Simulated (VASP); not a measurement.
# La2NiO4 (I4/mmm) in VASP: single point with r2SCAN

Aim: the single point of La2NiO4 with r2SCAN.

Everything below comes from runs of VASP 6.6.1. Logs are shortened: lines on timing, memory, paths and dates and some standing lists are left out, and cuts for length are marked.

### 1 The cell of the first run

The structure is tetragonal, space group I4/mmm (No. 139). Conventional cell: a = 3.836 Å, b = 3.836 Å, c = 12.539 Å, α = 90.00°, β = 90.00°, γ = 90.00°. La (site symmetry 4mm) has 9 O at 2.31 to 2.76 Å and 4 Ni at 3.22 Å within 3.3 Å. Ni (site symmetry 4/mmm) has 6 O at 1.92 to 2.22 Å within 2.5 Å. O (site symmetry mmm) has 2 Ni at 1.92 Å and 4 La at 2.59 Å within 2.6 Å. Within 3.0 Å of O (site symmetry 4mm) lie 1 Ni at 2.22 Å and 5 La at 2.31 to 2.76 Å and 4 O at 2.93 Å.

### 2 Single point, r2SCAN

Input file POSCAR:

```
La2NiO4
1.0
   -1.9181111000      1.9181111000      6.2694321400
    1.9181111000     -1.9181111000      6.2694321400
    1.9181111000      1.9181111000     -6.2694321400
La Ni O
2 1 4
Direct
    0.3614000000      0.3614000000      0.0000000000
    0.6386000000      0.6386000000      0.0000000000
    0.0000000000      0.0000000000      0.0000000000
    0.5000000000      0.0000000000      0.5000000000
    0.0000000000      0.5000000000      0.5000000000
    0.1770000000      0.1770000000      0.0000000000
    0.8230000000      0.8230000000      0.0000000000
```

Input file INCAR.step1:

```
  PREC = Accurate
  ENCUT = 520
  ISMEAR = -1
  SIGMA = 0.1
  LREAL = False
  LASPH = True
  NELM = 100
  NBANDS = 37
  GGA = PE
  ALGO = Normal
  EDIFF = 1E-4
  LWAVE = True
  LCHARG = False
```

Input file INCAR.step2:

```
  PREC = Accurate
  ENCUT = 520
  EDIFF = 1E-7
  ISMEAR = -1
  SIGMA = 0.1
  LREAL = False
  LASPH = True
  NELM = 100
  ALGO = Normal
  ISIF = 2
  LWAVE = False
  LCHARG = False
  METAGGA = R2SCAN
  LMIXTAU = True
  NBANDS = 37
  ISTART = 1
```

Input file KPOINTS:

```
regular mesh
0
Gamma
  7 7 7
```

Potentials or basis: VASP PAW PBE potentials, release 64 (La, Ni, O).

Launch:

```console
> cat potpaw_PBE.64/La/POTCAR potpaw_PBE.64/Ni/POTCAR potpaw_PBE.64/O/POTCAR > POTCAR
> cp INCAR.step1 INCAR
> mpirun -np 1 vasp_std > vasp.out
> cp INCAR.step2 INCAR
> mpirun -np 1 vasp_std > vasp.out
```

OUTCAR:

```text
PREC = Accurate
   ENCUT = 520
   EDIFF = 1E-7
   ISMEAR = -1
   LREAL = False
   LASPH = True
   NELM = 100
   ISIF = 2
   METAGGA = R2SCAN
   ISTART = 1

 ion  position               nearest neighbor table
   1  0.361  0.361  0.000-   6 2.31   4 2.59   5 2.59   4 2.59   5 2.59   7 2.76   7 2.76   7 2.76
                             7 2.76   3 3.22   3 3.22   3 3.22   3 3.22   2 3.48
   2  0.639  0.639  0.000-   7 2.31   4 2.59   5 2.59   5 2.59   4 2.59   6 2.76   6 2.76   6 2.76
                             6 2.76   3 3.22   3 3.22   3 3.22   3 3.22   1 3.48
   3  0.000  0.000  0.000-   4 1.92   5 1.92   5 1.92   4 1.92   6 2.22   7 2.22   2 3.22   1 3.22
                             2 3.22   1 3.22   2 3.22   1 3.22   2 3.22   1 3.22
   4  0.500  0.000  0.500-   3 1.92   3 1.92   1 2.59   2 2.59   1 2.59   2 2.59
   5  0.000  0.500  0.500-   3 1.92   3 1.92   2 2.59   1 2.59   1 2.59   2 2.59
   6  0.177  0.177  0.000-   3 2.22   1 2.31   2 2.76   2 2.76   2 2.76   2 2.76
   7  0.823  0.823  0.000-   3 2.22   2 2.31   1 2.76   1 2.76   1 2.76   1 2.76

  LATTYP: Found a body centered tetragonal cell.
 ALAT       =     3.8362222000
 C/A-ratio  =     3.2685448408

  Lattice vectors:

 A1 = (  -1.9181111000,   1.9181111000,   6.2694321400)
 A2 = (   1.9181111000,  -1.9181111000,   6.2694321400)
 A3 = (   1.9181111000,   1.9181111000,  -6.2694321400)

Analysis of symmetry for initial positions (statically):
=====================================================================
 Subroutine PRICEL returns:
 Original cell was already a primitive cell.

 Routine SETGRP: Setting up the symmetry group for a
 body centered tetragonal supercell.

 Subroutine GETGRP returns: Found 16 space group operations
 (whereof 16 operations were pure point group operations)
 out of a pool of 16 trial point group operations.

The static configuration has the point symmetry D_4h.

Analysis of symmetry for dynamics (positions and initial velocities):
=====================================================================
 Subroutine PRICEL returns:
 Original cell was already a primitive cell.

 Routine SETGRP: Setting up the symmetry group for a
 body centered tetragonal supercell.

 Subroutine GETGRP returns: Found 16 space group operations
 (whereof 16 operations were pure point group operations)
 out of a pool of 16 trial point group operations.

The dynamic configuration has the point symmetry D_4h.

 Subroutine INISYM returns: Found 16 space group operations
 (whereof 16 operations are pure point group operations),
 and found     1 'primitive' translations

[... 111 lines left out ...]
   ISYM   =      2    0-nonsym 1-usesym 2-fastsym
   POTIM  = 0.5000    time-step for ionic-motion
   TEBEG  =    0.0;   TEEND  =   0.0 temperature during run
   PSTRESS=    0.0 pullay stress
   NELECT =      56.0000    total number of electrons
   NUPDOWN=      -1.0000    fix difference up-down
   EMIN   =  10.00;   EMAX   =-10.00  energy-range for DOS
   EFERMI =   0.00;   METHOD = LEGACY
   ISMEAR =    -1;   SIGMA  =   0.10  broadening in eV -4-tet -1-fermi 0-gaus
   EFERMI_NEDOS =   21; number of points for ismear=-14 and -15
   IALGO  =     38    algorithm
   IMIX   =      4    mixing-type and parameters
     AMIX     =   0.40;   BMIX     =  1.00
     AMIX_MAG =   1.60;   BMIX_MAG =  1.00
  volume/ion in A,a.u.               =      13.18        88.95
  Fermi-wavevector in a.u.,A,eV,Ry     =   1.386093  2.619335 26.140233  1.921253
  Thomas-Fermi vector in A             =   2.510441
   LORBIT       =      0    0 simple, 1 ext, 2 COOP (PROOUT), +10 PAW based schemes
   METAGGA = R2SCAN    functional components
   LHFCALC =     F    Hartree Fock is set to
   AEXX    =    0.0000 exact exchange contribution
   IVDW    =     0    specifies the selected vdW correction
   LEPSILON=     F    determine dielectric tensor
   LRPA    =     F    only Hartree local field effects (RPA)
 non-spin polarized calculation
  energy-cutoff  :      520.00
  volume of cell :       92.26
 maximum number of plane-waves:      2501
 NGX is ok and might be reduce to    54
   NGX = 25   NGY = 25   NGZ = 25

 number of electron      56.0000002 magnetization

 Free energy of the ion-electron system (eV)
  ---------------------------------------------------
  ext. energy  EPLUGINS =         0.00000000
  ---------------------------------------------------
  free energy    TOTEN  =      -115.52804724 eV

  energy without entropy =     -115.45761429  energy(sigma->0) =     -115.49283077

 E-fermi :   9.6761     XC(G=0): -12.0678

 val. band max:        9.6548997165   @ k =  -0.4286   0.2857   0.0000
 cond. band min:       9.6931568790   @ k =   0.4286   0.2857   0.0000
 fundamental gap:      0.0382571624
 Fermi energy:         9.6761490713

 k-point     1 :       0.0000    0.0000    0.0000
  band No.  band energies     occupation
      1     -24.3253      2.00000
      2     -24.0848      2.00000
      3     -12.1037      2.00000
      4     -10.5807      2.00000
      5     -10.3716      2.00000
      6     -10.3304      2.00000
[... 949 lines left out ...]
     36      12.3255      0.00000
     37      12.4081      0.00000

 [... further k-points ...]

------------------------ aborting loop because EDIFF is reached ----------------------------------------

  FORCE on cell =-STRESS in cart. coord.  units (eV):
  Direction    XX          YY          ZZ          XY          YZ          ZX
  --------------------------------------------------------------------------------------
  -------------------------------------------------------------------------------------
  Total       -1.0340477     -1.0340477      2.3872523      0.0000000      0.0000000      0.0000000
  in kB      -17.9562414    -17.9562414     41.4546437      0.0000000      0.0000000      0.0000000
  external PRESSURE =       1.8473870 kB  Pullay stress =       0.0000000 kB

 VOLUME and BASIS-vectors are now :
 -----------------------------------------------------------------------------
  energy-cutoff  :      520.00
  volume of cell :       92.26
      direct lattice vectors                 reciprocal lattice vectors
    -1.918111100  1.918111100  6.269432140     0.000000000  0.260673117  0.079752040
     1.918111100 -1.918111100  6.269432140     0.260673117  0.000000000  0.079752040
     1.918111100  1.918111100 -6.269432140     0.260673117  0.260673117  0.000000000

 POSITION                                       TOTAL-FORCE (eV/Angst)
 -----------------------------------------------------------------------------------
      0.00000      0.00000      4.53155         0.000000      0.000000      0.648813
      0.00000      0.00000      8.00732        -0.000000     -0.000000     -0.648813
      0.00000      0.00000      0.00000        -0.000000     -0.000000     -0.000000
      0.00000      1.91811      0.00000        -0.000000     -0.000000     -0.000000
      1.91811      0.00000      0.00000        -0.000000     -0.000000      0.000000
      0.00000      0.00000      2.21938         0.000000      0.000000      0.333425
      0.00000      0.00000     10.31949         0.000000      0.000000     -0.333425
 -----------------------------------------------------------------------------------
    total drift:                                0.000000     -0.000000     -0.000000

  FREE ENERGIE OF THE ION-ELECTRON SYSTEM (eV)
  ---------------------------------------------------
  free  energy   TOTEN  =      -115.5280472400 eV

  energy  without entropy=     -115.4576142947  energy(sigma->0) =     -115.49283077
```

OUTCAR.step1:

```text
PREC = Accurate
   ENCUT = 520
   ISMEAR = -1
   LREAL = False
   LASPH = True
   NELM = 100
[... 1203 lines left out ...]
      1.91811      0.00000      0.00000         0.000000      0.000000      0.000000
      0.00000      0.00000      2.21938         0.000000      0.000000      0.318053
      0.00000      0.00000     10.31949        -0.000000     -0.000000     -0.318053
 -----------------------------------------------------------------------------------
    total drift:                                0.000000     -0.000000     -0.000000

  FREE ENERGIE OF THE ION-ELECTRON SYSTEM (eV)
  ---------------------------------------------------
  free  energy   TOTEN  =       -53.2264907956 eV

  energy  without entropy=      -53.1539048568  energy(sigma->0) =      -53.19019783
```

OSZICAR.step1:

```text
N       E                     dE             d eps       ncg     rms          rms(c)
DAV:   1     0.651668249569E+03    0.65167E+03   -0.22562E+04  3296   0.241E+03
DAV:   2     0.132322152387E+03   -0.51935E+03   -0.48299E+03  3512   0.405E+02
DAV:   3    -0.303180720242E+02   -0.16264E+03   -0.15737E+03  4392   0.222E+02
DAV:   4    -0.596517080992E+02   -0.29334E+02   -0.28345E+02  5252   0.877E+01
DAV:   5    -0.620246212098E+02   -0.23729E+01   -0.23172E+01  5520   0.282E+01    0.279E+01
DAV:   6    -0.723593028603E+02   -0.10335E+02   -0.34885E+02  4160   0.143E+02    0.657E+01
DAV:   7    -0.577531105613E+02    0.14606E+02   -0.53788E+01  4108   0.982E+01    0.202E+01
DAV:   8    -0.527287572782E+02    0.50244E+01   -0.16588E+01  4088   0.738E+01    0.570E+00
DAV:   9    -0.532388068009E+02   -0.51005E+00   -0.79836E+00  5208   0.174E+01    0.409E+00
DAV:  10    -0.532214251882E+02    0.17382E-01   -0.92260E-01  5504   0.842E+00    0.181E+00
DAV:  11    -0.532274414476E+02   -0.60163E-02   -0.17133E-01  5200   0.286E+00    0.120E+00
DAV:  12    -0.532265108295E+02    0.93062E-03   -0.71146E-02  5512   0.211E+00    0.854E-01
DAV:  13    -0.532270251083E+02   -0.51428E-03   -0.93146E-03  4184   0.604E-01    0.438E-01
DAV:  14    -0.532264017565E+02    0.62335E-03   -0.54004E-03  5520   0.486E-01    0.200E-01
DAV:  15    -0.532265761630E+02   -0.17441E-03   -0.14922E-03  5088   0.269E-01    0.788E-02
DAV:  16    -0.532264907956E+02    0.85367E-04   -0.34447E-04  3600   0.167E-01
   1 F= -.53226491E+02 E0= -.53190198E+02  d E =-.725859E-01
```

Run time: 30 min. Hardware: 1 thread of Intel Xeon Platinum 8488C (Sapphire Rapids), shared host; peak memory 0.5 GiB.

Results:

- Free energy: -115.5280 eV
- Pressure: 0.2 GPa
- Largest force: 0.649 eV/Å
- Band gap on the k mesh: zero (bands 28 and 29 overlap by 0.78 eV)

Forces in eV/Å, atoms in the order of the input:
```
La   0.000  0.000  0.649
La   0.000  0.000 -0.649
Ni   0.000  0.000  0.000
O    0.000  0.000  0.000
O    0.000  0.000  0.000
O    0.000  0.000  0.333
O    0.000  0.000 -0.333
```

Stress tensor (GPa, compression positive):
```
-1.80  0.00  0.00
 0.00 -1.80  0.00
 0.00  0.00  4.15
```

Levels at points of the mesh, in eV from the Fermi level:
| k point | band 26 | band 27 | band 28 | band 29 | band 30 | band 31 |
| --- | --- | --- | --- | --- | --- | --- |
| (0.00, 0.00, 0.00) | -2.11 | -2.11 | -1.10 | -0.65 | 0.73 | 1.76 |

Caveat: the stress differs along the axes, from -2 to 4 GPa; the PAW data sets were made with another functional, which shifts forces and pressure a little; spin-orbit coupling is left out, which moves the levels of the heavy elements; the run has no spin polarisation; semilocal functionals often make such compounds metallic where correlation or magnetic order opens a gap, which also shifts bond lengths. Spin polarisation is off, so any magnetic state and its effect on volume and gap are missing.

The gap in the log of VASP goes by the Fermi energy; the results here count the filled bands.